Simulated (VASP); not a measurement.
# LaCu3Ru4O12: energy above the lowest point against volume scale, fitted and tested on a withheld row

System: LaCu3Ru4O12, 1 La, 3 Cu, 4 Ru and 12 O in the cell, space group Im-3. From the study “LaCu3Ru4O12 with r2SCAN: from relaxation to properties”.

Method: r2SCAN, no spin polarisation; plane waves and PAW (La, Cu, Ru_pv, O) (VASP 6.6.1). Settings shared by all rows: PAW release PBE 64, 4×4×4 k-mesh, ENCUT 520 eV, ISMEAR 0, SIGMA 0.05 eV. Spin-orbit coupling is left out, and with elements this heavy it would split and shift bands near the Fermi level. The k-sampling is coarse for a metal, so the Fermi level, pressures and the shape of the cell carry errors. A metal found without U or exact exchange in such a compound may be an artefact of the functional and of the small cell. Magnetism was not tested. No search among competing phases was made, and a listed structure need not be the one stable at ambient conditions. All values are for a static lattice at zero temperature.

Results; the value marked ? is withheld:

```csv
volume scale,energy above the lowest point (meV/atom)
0.94,33.28
0.96,14.44
0.98,?
1,0.00
1.02,2.78
1.04,11.30
1.06,24.94
```

Q: Fit the rows given and predict the energy above the lowest point at volume scale = 0.98.

**Law.** Energy against volume follows the Birch–Murnaghan form, which is a polynomial in the Eulerian strain: third order, a cubic in t = (V/1)^(−2/3) − 1. In symbols, E = c0 + c1 t + c2 t² + c3 t³, with energy above the lowest point in meV/atom.

**Fit.** Least squares on 6 rows gives c0 = -1.2186e-4, c1 = 22.8781, c2 = 17990.5 and c3 = 5500.05.

```csv
volume scale,t,computed,fit,computed − fit
0.94,0.042113,33.28,33.280,0.000
0.96,0.027588,14.44,14.439,0.001
1,0,0.00,0.000,0.000
1.02,-0.013115,2.78,2.782,-0.002
1.04,-0.025808,11.30,11.298,0.002
1.06,-0.038101,24.94,24.941,-0.001
```

The slope vanishes at t = -6.36e-4, so the minimum lies at V = 1 × (1 + t)^(−3/2) = 1.001.

**Prediction.** At volume scale = 0.98, t = 0.01356, so the law predicts 3.632 meV/atom. The computed value is 3.66 meV/atom, 0.028 above the prediction. The row lies between fitted rows, so this is an interpolation. The miss is 23 times the rms residual of the fit, 0.001.

Wall times in the study that this comes from, which may hold more runs than are used here (VASP, SCF, r2SCAN, LaCu3Ru4O12, 20 atoms, k-mesh 4×4×4, cutoff 520 eV): 7 runs, 4.4 to 6.7 min each, on 8 MPI ranks of AMD EPYC 7R43 (Zen 3), shared host.

[Lines on the potential files, build, host, timing and source positions are cut from VASP's logs without a mark.]

[Logs are printed without paths, hosts, clocks, repeated set-up lines and the standing remarks that a program may print on its own settings, such as how far it seeks lower states.]

[Hosts, paths, dates, database ids (printed as entryN), source tags and the programs' standing remarks are cut or masked in the printed files.]

[A measured line is paired with the nearest computed mode of its activity, which favours agreement.]

[In band tables of VASP the shares of atoms and orbitals are scaled to a sum of 1 inside the atoms' spheres.]
